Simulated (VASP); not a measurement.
# AlNi (R3m) in VASP: notebook

One crystal, AlNi, is run at these levels: LDA, PW91; tasks: xc static.

All numbers are computed with VASP 6.6.1; they aren't measurements. Logs are shortened: lines on timing, memory, paths and dates and some standing lists are left out, and cuts for length are marked.

**1. The crystal as given**

Symmetry: R3m, No. 160, trigonal system. Conventional cell: a = 4.074 Å, b = 4.074 Å, c = 4.990 Å, α = 90.00°, β = 90.00°, γ = 120.00°. Ni (site symmetry 3m) has 8 Al at 2.45 to 2.55 Å as nearest neighbours. Al (site symmetry 3m) is surrounded by 8 Ni at 2.45 to 2.55 Å.

**2. Xc static, LDA, collinear spin, ferromagnetic start**

Input file POSCAR.step1:

```
AlNi
1.0
    2.9095266077      0.0000000000      0.0000000000
    0.0000000000      2.9095266077      0.0000000000
    0.0000000000      0.0000000000      2.9095266077
Ni Al
1 1
Direct
    0.5000000000      0.5000000000      0.5000000000
    0.0000000000      0.0000000000      0.0000000000
```

Input file POSCAR.step2:

```
AlNi
1.0
    2.8810000000      0.0000000000      0.0000000000
    0.0000000000      2.8810000000      0.0000000000
    0.0000000000      0.0000000000      2.8810000000
Ni Al
1 1
Direct
    0.5000000000      0.5000000000      0.5000000000
    0.0100199600      0.0100199600      0.0100199600
```

Input file INCAR:

```
PREC = Accurate
ENCUT = 520
EDIFF = 1E-7
ISMEAR = 1
SIGMA = 0.1
LREAL = F
LASPH = T
GGA_COMPAT = F
ALGO = Normal
NELM = 150
ISIF = 2
LWAVE = F
LCHARG = F
ISPIN = 2
MAGMOM = 1 0
LORBIT = 11
LMAXMIX = 4
GGA = CA
VOSKOWN = 0
NBANDS = 18
KPAR = 2
```

Input file KPOINTS:

```
k-points
0
Gamma
  10 10 10
```

Potentials or basis: VASP PAW LDA potentials, release 64 (Ni, Al).

On the command line:

```
> cat potpaw_LDA.64/Ni/POTCAR potpaw_LDA.64/Al/POTCAR > POTCAR
> cp POSCAR.step1 POSCAR
> mpirun -np 2 vasp_std > vasp.out
> rm WAVECAR CHG
> cp POSCAR.step2 POSCAR
> mpirun -np 2 vasp_std > vasp.out
```

OUTCAR:

```text
PREC = Accurate
   ENCUT = 520
   EDIFF = 1E-7
   ISMEAR = 1
   LREAL = F
   LASPH = T
   NELM = 150
   ISIF = 2
   ISPIN = 2
   LORBIT = 11
   GGA = CA

 ion  position               nearest neighbor table
   1  0.500  0.500  0.500-   2 2.45   2 2.48   2 2.48   2 2.48   2 2.51   2 2.51   2 2.51   2 2.55

   2  0.010  0.010  0.010-   1 2.45   1 2.48   1 2.48   1 2.48   1 2.51   1 2.51   1 2.51   1 2.55

  LATTYP: Found a simple cubic cell.
 ALAT       =     2.8810000000

  Lattice vectors:

 A1 = (   2.8810000000,   0.0000000000,   0.0000000000)
 A2 = (   0.0000000000,   2.8810000000,   0.0000000000)
 A3 = (   0.0000000000,   0.0000000000,   2.8810000000)

Analysis of symmetry for initial positions (statically):
=====================================================================
 Subroutine PRICEL returns:
 Original cell was already a primitive cell.

 Routine SETGRP: Setting up the symmetry group for a
 simple cubic supercell.

 Subroutine GETGRP returns: Found  6 space group operations
 (whereof  6 operations were pure point group operations)
 out of a pool of 48 trial point group operations.

The static configuration has the point symmetry C_3v.

Analysis of symmetry for dynamics (positions and initial velocities):
=====================================================================
 Subroutine PRICEL returns:
 Original cell was already a primitive cell.

 Routine SETGRP: Setting up the symmetry group for a
 simple cubic supercell.

 Subroutine GETGRP returns: Found  6 space group operations
 (whereof  6 operations were pure point group operations)
 out of a pool of 48 trial point group operations.

The dynamic configuration has the point symmetry C_3v.

Analysis of structural, dynamic, and magnetic symmetry:
=====================================================================
 Subroutine PRICEL returns:
 Original cell was already a primitive cell.

 Routine SETGRP: Setting up the symmetry group for a
 simple cubic supercell.

 Subroutine GETGRP returns: Found  6 space group operations
 (whereof  6 operations were pure point group operations)
 out of a pool of 48 trial point group operations.

The overall configuration has the point symmetry C_3v.

 Subroutine INISYM returns: Found  6 space group operations
 (whereof  6 operations are pure point group operations),
 and found     1 'primitive' translations

[... 117 lines left out ...]
  volume/ion in A,a.u.               =      11.96        80.69
  Fermi-wavevector in a.u.,A,eV,Ry     =   1.336122  2.524904 24.289410  1.785221
  Thomas-Fermi vector in A             =   2.464773
   LORBIT       =     11    0 simple, 1 ext, 2 COOP (PROOUT), +10 PAW based schemes
   GGA     = CA    functional components
   LHFCALC =     F    Hartree Fock is set to
   AEXX    =    0.0000 exact exchange contribution
   IVDW    =     0    specifies the selected vdW correction
   LEPSILON=     F    determine dielectric tensor
   LRPA    =     F    only Hartree local field effects (RPA)

   CSHIFT  =0.1000    complex shift for real part using Kramers Kronig

   OMEGAMAX=  -1.0    maximum frequency
 spin polarized calculation
 Methfessel and Paxton  Order N= 1 SIGMA  =   0.10
  energy-cutoff  :      520.00
  volume of cell :       23.91
 maximum number of plane-waves:       661
 NGX is ok and might be reduce to    24
   NGX = 11   NGY = 11   NGZ = 11

 number of electron      13.0000015 magnetization       0.0003259

 number of electron      13.0000015 magnetization      -0.0000503

 Free energy of the ion-electron system (eV)
  ---------------------------------------------------
  ext. energy  EPLUGINS =         0.00000000
  ---------------------------------------------------
  free energy    TOTEN  =       -12.16373046 eV

  energy without entropy =      -12.16346680  energy(sigma->0) =      -12.16364258

 E-fermi :   9.7801     XC(G=0): -12.2998

 val. band max:        9.7551179749   @ k =   0.4000   0.4000   0.2000
 cond. band min:       9.8393956632   @ k =  -0.4000   0.2000   0.3000
 fundamental gap:      0.0842776884
 Fermi energy:         9.7800599397

 spin component 1

 k-point     1 :       0.0000    0.0000    0.0000
  band No.  band energies     occupation
      1      -1.3333      1.00000
      2       6.5035      1.00000
      3       6.5035      1.00000
      4       8.1826      1.00000
      5       8.1863      1.00000
      6       8.1863      1.00000
[... 493 lines left out ...]
     17      33.2644      0.00000
     18      33.3864      0.00000

 [... further k-points ...]

 spin component 2

 k-point     1 :       0.0000    0.0000    0.0000
  band No.  band energies     occupation
      1      -1.3333      1.00000
      2       6.5036      1.00000
      3       6.5036      1.00000
      4       8.1826      1.00000
      5       8.1863      1.00000
      6       8.1863      1.00000
[... 493 lines left out ...]
     17      33.2644      0.00000
     18      33.3864      0.00000

 [... further k-points ...]
[... 5 lines left out ...]
  --------------------------------------------------------------------------------------
  -------------------------------------------------------------------------------------
  Total       -1.2222670     -1.2222670     -1.2222670      0.0171939      0.0171939      0.0171939
  in kB      -81.8930208    -81.8930208    -81.8930208      1.1520079      1.1520079      1.1520079
  external PRESSURE =     -81.8930208 kB  Pullay stress =       0.0000000 kB

 VOLUME and BASIS-vectors are now :
 -----------------------------------------------------------------------------
  energy-cutoff  :      520.00
  volume of cell :       23.91
      direct lattice vectors                 reciprocal lattice vectors
     2.881000000  0.000000000  0.000000000     0.347101701  0.000000000  0.000000000
     0.000000000  2.881000000  0.000000000     0.000000000  0.347101701  0.000000000
     0.000000000  0.000000000  2.881000000     0.000000000  0.000000000  0.347101701

 POSITION                                       TOTAL-FORCE (eV/Angst)
 -----------------------------------------------------------------------------------
      1.44050      1.44050      1.44050         0.152695      0.152695      0.152695
      0.02887      0.02887      0.02887        -0.152695     -0.152695     -0.152695
 -----------------------------------------------------------------------------------
    total drift:                               -0.000024     -0.000024     -0.000024

  FREE ENERGIE OF THE ION-ELECTRON SYSTEM (eV)
  ---------------------------------------------------
  free  energy   TOTEN  =       -12.1637304640 eV

  energy  without entropy=      -12.1634668006  energy(sigma->0) =      -12.16364258

 total charge

# of ion       s       p       d       tot
------------------------------------------
    1        0.481   0.517   8.496   9.494
    2        0.389   0.417   0.000   0.807
--------------------------------------------------
tot          0.870   0.934   8.496  10.300

 magnetization (x)

# of ion       s       p       d       tot
------------------------------------------
    1        0.000   0.000   0.000   0.000
    2       -0.000  -0.000   0.000  -0.000
--------------------------------------------------
tot          0.000  -0.000   0.000   0.000
```

It took 49 s on 2 MPI ranks of Intel Xeon Platinum 8488C (Sapphire Rapids), shared host; peak memory 0.18 GiB.

Results:

```yaml
Free_energy: -12.1637 eV
Pressure: -8.2 GPa
Largest_force: 0.264 eV/Å
Band_gap_on_the_k_mesh: none (metal or under the smearing width)
Net_moment: 0.00 μB per cell
Valence_electrons_inside_the_program's_atomic_spheres: Ni 9.49; Al 0.81
```

Forces on the atoms (eV/Å):
```
Ni   0.153  0.153  0.153
Al  -0.153 -0.153 -0.153
```

Stress tensor (GPa, compression positive):
```
-8.19  0.12  0.12
 0.12 -8.19  0.12
 0.12  0.12 -8.19
```

**3. Xc static, LDA, collinear spin, ferromagnetic start**

POSCAR.step1 is that of step 2.

POSCAR.step2 is that of step 2.

Changes to INCAR since step 2:

```diff
@@ -18,3 +18,3 @@
 GGA = CA
-VOSKOWN = 0
+VOSKOWN = 1
 NBANDS = 18
```

KPOINTS is that of step 2.

Potentials or basis: VASP PAW LDA potentials, release 64 (Ni, Al).

On the command line:

```
> cat potpaw_LDA.64/Ni/POTCAR potpaw_LDA.64/Al/POTCAR > POTCAR
> cp POSCAR.step1 POSCAR
> mpirun -np 2 vasp_std > vasp.out
> rm WAVECAR CHG
> cp POSCAR.step2 POSCAR
> mpirun -np 2 vasp_std > vasp.out
```

OUTCAR:

```text
PREC = Accurate
   ENCUT = 520
   EDIFF = 1E-7
   ISMEAR = 1
   LREAL = F
   LASPH = T
   NELM = 150
   ISIF = 2
   ISPIN = 2
   LORBIT = 11
   GGA = CA

 ion  position               nearest neighbor table
   1  0.500  0.500  0.500-   2 2.45   2 2.48   2 2.48   2 2.48   2 2.51   2 2.51   2 2.51   2 2.55

   2  0.010  0.010  0.010-   1 2.45   1 2.48   1 2.48   1 2.48   1 2.51   1 2.51   1 2.51   1 2.55

  LATTYP: Found a simple cubic cell.
 ALAT       =     2.8810000000

  Lattice vectors:

 A1 = (   2.8810000000,   0.0000000000,   0.0000000000)
 A2 = (   0.0000000000,   2.8810000000,   0.0000000000)
 A3 = (   0.0000000000,   0.0000000000,   2.8810000000)

Analysis of symmetry for initial positions (statically):
=====================================================================
 Subroutine PRICEL returns:
 Original cell was already a primitive cell.

 Routine SETGRP: Setting up the symmetry group for a
 simple cubic supercell.

 Subroutine GETGRP returns: Found  6 space group operations
 (whereof  6 operations were pure point group operations)
 out of a pool of 48 trial point group operations.

The static configuration has the point symmetry C_3v.

Analysis of symmetry for dynamics (positions and initial velocities):
=====================================================================
 Subroutine PRICEL returns:
 Original cell was already a primitive cell.

 Routine SETGRP: Setting up the symmetry group for a
 simple cubic supercell.

 Subroutine GETGRP returns: Found  6 space group operations
 (whereof  6 operations were pure point group operations)
 out of a pool of 48 trial point group operations.

The dynamic configuration has the point symmetry C_3v.

Analysis of structural, dynamic, and magnetic symmetry:
=====================================================================
 Subroutine PRICEL returns:
 Original cell was already a primitive cell.
[... 150 lines left out ...]
 NGX is ok and might be reduce to    24
   NGX = 11   NGY = 11   NGZ = 11

 number of electron      13.0000015 magnetization       0.0003489

 number of electron      13.0000015 magnetization      -0.0000653

 Free energy of the ion-electron system (eV)
  ---------------------------------------------------
  ext. energy  EPLUGINS =         0.00000000
  ---------------------------------------------------
  free energy    TOTEN  =       -12.16373046 eV

  energy without entropy =      -12.16346680  energy(sigma->0) =      -12.16364258

 E-fermi :   9.7801     XC(G=0): -12.2998

 val. band max:        9.7551153844   @ k =   0.4000   0.4000   0.2000
 cond. band min:       9.8394023015   @ k =  -0.4000   0.2000   0.3000
 fundamental gap:      0.0842869171
 Fermi energy:         9.7800618211

 spin component 1

 k-point     1 :       0.0000    0.0000    0.0000
  band No.  band energies     occupation
      1      -1.3333      1.00000
      2       6.5036      1.00000
      3       6.5036      1.00000
      4       8.1826      1.00000
      5       8.1863      1.00000
      6       8.1863      1.00000
[... 493 lines left out ...]
     17      33.2644      0.00000
     18      33.3864      0.00000

 [... further k-points ...]

 spin component 2

 k-point     1 :       0.0000    0.0000    0.0000
  band No.  band energies     occupation
      1      -1.3333      1.00000
      2       6.5036      1.00000
      3       6.5036      1.00000
      4       8.1826      1.00000
      5       8.1863      1.00000
      6       8.1863      1.00000
[... 493 lines left out ...]
     17      33.2644      0.00000
     18      33.3864      0.00000

 [... further k-points ...]
[... 5 lines left out ...]
  --------------------------------------------------------------------------------------
  -------------------------------------------------------------------------------------
  Total       -1.2223759     -1.2223759     -1.2223759      0.0171943      0.0171943      0.0171943
  in kB      -81.9003202    -81.9003202    -81.9003202      1.1520321      1.1520321      1.1520321
  external PRESSURE =     -81.9003202 kB  Pullay stress =       0.0000000 kB

 VOLUME and BASIS-vectors are now :
 -----------------------------------------------------------------------------
  energy-cutoff  :      520.00
  volume of cell :       23.91
      direct lattice vectors                 reciprocal lattice vectors
     2.881000000  0.000000000  0.000000000     0.347101701  0.000000000  0.000000000
     0.000000000  2.881000000  0.000000000     0.000000000  0.347101701  0.000000000
     0.000000000  0.000000000  2.881000000     0.000000000  0.000000000  0.347101701

 POSITION                                       TOTAL-FORCE (eV/Angst)
 -----------------------------------------------------------------------------------
      1.44050      1.44050      1.44050         0.152692      0.152692      0.152692
      0.02887      0.02887      0.02887        -0.152692     -0.152692     -0.152692
 -----------------------------------------------------------------------------------
    total drift:                               -0.000029     -0.000029     -0.000029

  FREE ENERGIE OF THE ION-ELECTRON SYSTEM (eV)
  ---------------------------------------------------
  free  energy   TOTEN  =       -12.1637304637 eV

  energy  without entropy=      -12.1634668034  energy(sigma->0) =      -12.16364258

 total charge

# of ion       s       p       d       tot
------------------------------------------
    1        0.481   0.517   8.496   9.494
    2        0.389   0.417   0.000   0.807
--------------------------------------------------
tot          0.870   0.934   8.496  10.300

 magnetization (x)

# of ion       s       p       d       tot
------------------------------------------
    1        0.000   0.000   0.000   0.000
    2       -0.000  -0.000   0.000  -0.000
--------------------------------------------------
tot          0.000  -0.000   0.000   0.000
```

OSZICAR.step1:

```text
N       E                     dE             d eps       ncg     rms          rms(c)
DAV:   1     0.444393473450E+02    0.44439E+02   -0.52921E+03  4136   0.792E+02
DAV:   2    -0.107126808894E+02   -0.55152E+02   -0.48382E+02  4394   0.163E+02
DAV:   3    -0.133816350188E+02   -0.26690E+01   -0.26165E+01  4818   0.369E+01
DAV:   4    -0.134136521241E+02   -0.32017E-01   -0.31987E-01  4688   0.360E+00
DAV:   5    -0.134142476828E+02   -0.59556E-03   -0.59553E-03  4766   0.540E-01    0.121E+01
DAV:   6    -0.156623122153E+02   -0.22481E+01   -0.41443E+01  4654   0.751E+01    0.166E+01
DAV:   7    -0.121576127913E+02    0.35047E+01   -0.12359E+01  4704   0.445E+01    0.173E+00
DAV:   8    -0.121386034153E+02    0.19009E-01   -0.32283E-01  5264   0.530E+00    0.102E+00
DAV:   9    -0.121234635431E+02    0.15140E-01   -0.34839E-02  5114   0.184E+00    0.524E-01
DAV:  10    -0.121236466182E+02   -0.18308E-03   -0.87545E-04  5756   0.289E-01    0.159E-01
DAV:  11    -0.121234859896E+02    0.16063E-03   -0.49317E-04  5256   0.198E-01    0.809E-02
DAV:  12    -0.121235170636E+02   -0.31074E-04   -0.66646E-05  5584   0.758E-02    0.423E-02
DAV:  13    -0.121235130383E+02    0.40253E-05   -0.11657E-05  5256   0.383E-02    0.142E-02
DAV:  14    -0.121235125946E+02    0.44375E-06   -0.19801E-06  5294   0.137E-02    0.453E-03
DAV:  15    -0.121235125840E+02    0.10568E-07   -0.91238E-08  2564   0.293E-03
   1 F= -.12123513E+02 E0= -.12123376E+02  d E =-.408918E-03  mag=    -0.0000
```

Wall time 50 s (2 MPI ranks of Intel Xeon Platinum 8488C (Sapphire Rapids), shared host); peak memory 0.18 GiB.

Results:

| Item | Value |
| --- | --- |
| Free energy | -12.1637 eV |
| Pressure | -8.2 GPa |
| Largest force | 0.264 eV/Å |
| Band gap on the k mesh | none (metal or under the smearing width) |
| Net moment | 0.00 μB per cell |
| Valence electrons inside the program's atomic spheres | Ni 9.49; Al 0.81 |

Forces in eV/Å, atoms in the order of the input:
```
Ni   0.153  0.153  0.153
Al  -0.153 -0.153 -0.153
```

Stress tensor (GPa, compression positive):
```
-8.19  0.12  0.12
 0.12 -8.19  0.12
 0.12  0.12 -8.19
```

(Part 1 of 2 ends here.)
